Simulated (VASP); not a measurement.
An input for VASP 6.6.1 (ZrCd):

run.py

```python
from ase.calculators.vasp import Vasp
from ase.dft.dos import DOS
from ase.io import read

atoms = read('ZrCd.cif')
calc = Vasp(
    directory='calc',
    xc='r2scan+rvv10',
    pp='PBE',
    setups='materialsproject',
    prec='Low',
    encut=520,
    ediff=1e-06,
    ismear=-5,
    sigma=0.05,
    lreal=False,
    lasph=True,
    nelm=60,
    algo='Normal',
    isif=2,
    lwave=False,
    lcharg=False,
    lmaxmix=4,
    lmixtau=True,
    lorbit=11,
    kpts=[2, 2, 1],
    gamma=True,
    nbands=32,
)
atoms.calc = calc

print('energy (eV):', atoms.get_potential_energy())
print('free energy (eV):', atoms.get_potential_energy(force_consistent=True))
print('forces (eV/A):')
print(atoms.get_forces())
print('stress (eV/A^3, Voigt):', atoms.get_stress())
print('Fermi level (eV):', calc.get_fermi_level())
dos = DOS(calc, width=0.2, window=(-10, 10), npts=201)
print('E - E_F (eV), DOS (1/eV)')
for e, g in zip(dos.get_energies(), dos.get_dos()):
    print(f'{e:8.3f} {g:10.4f}')
```

ZrCd.cif

```cif
data_ZrCd
_cell_length_a 3.10284638
_cell_length_b 3.10284638
_cell_length_c 9.07331635
_cell_angle_alpha 90.00000000
_cell_angle_beta 90.00000000
_cell_angle_gamma 90.00000000
_space_group_name_H-M_alt 'P1'
_space_group_name_Hall 'P 1'
_space_group_IT_number 1
loop_
_space_group_symop_operation_xyz
'x,y,z'
loop_
_atom_site_label
_atom_site_type_symbol
_atom_site_symmetry_multiplicity
_atom_site_Wyckoff_symbol
_atom_site_fract_x
_atom_site_fract_y
_atom_site_fract_z
_atom_site_occupancy
Cd1 Cd 1 a 0.5000000000 0.0000000000 0.6188341700 1
Cd2 Cd 1 a 0.0000000000 0.5000000000 0.3811658300 1
Zr1 Zr 1 a 0.5000000000 0.0000000000 0.1264558500 1
Zr2 Zr 1 a 0.0000000000 0.5000000000 0.8735441500 1
```

Potentials or basis: VASP PAW PBE potentials, release 64 (Cd, Zr_sv).

Run with:

```bash
$ python run.py
```

Task: Does this run start?

Result: The run stopped without a result. It printed:

Output:

```text
<dir> UserWarning: vdW has been enabled, however no location for the vdw_kernel.bindat file has been specified. Set ASE_VASP_VDW environment variable to copy the vdW kernel.
  warnings.warn(
Traceback (most recent call last):
  ...
ase.calculators.calculator.CalculationFailed: vasp in <dir> returned an error: 1 stderr is in vasp.out
```

OUTCAR:

```text
ENCUT = 520.000000
   BPARAM = 11.950000
[... 176 lines left out ...]
  energy-cutoff  :      520.00
  volume of cell :       87.35
 maximum number of plane-waves:      2388
   NGX = 11   NGY = 11   NGZ = 33
```

Among its messages:

```text
VERY BAD NEWS! internal error in subroutine BZINTS: Tetrahedron method fails (number of k-points < 4) 3 ---->  I REFUSE TO CONTINUE WITH THIS SICK JOB ... BYE!!! <----
```

The VASP run behind this (4 atoms in its input) lasted 5.1 s of wall time on one MPI rank of Intel Xeon Platinum 8488C (Sapphire Rapids). The host was shared with other jobs.
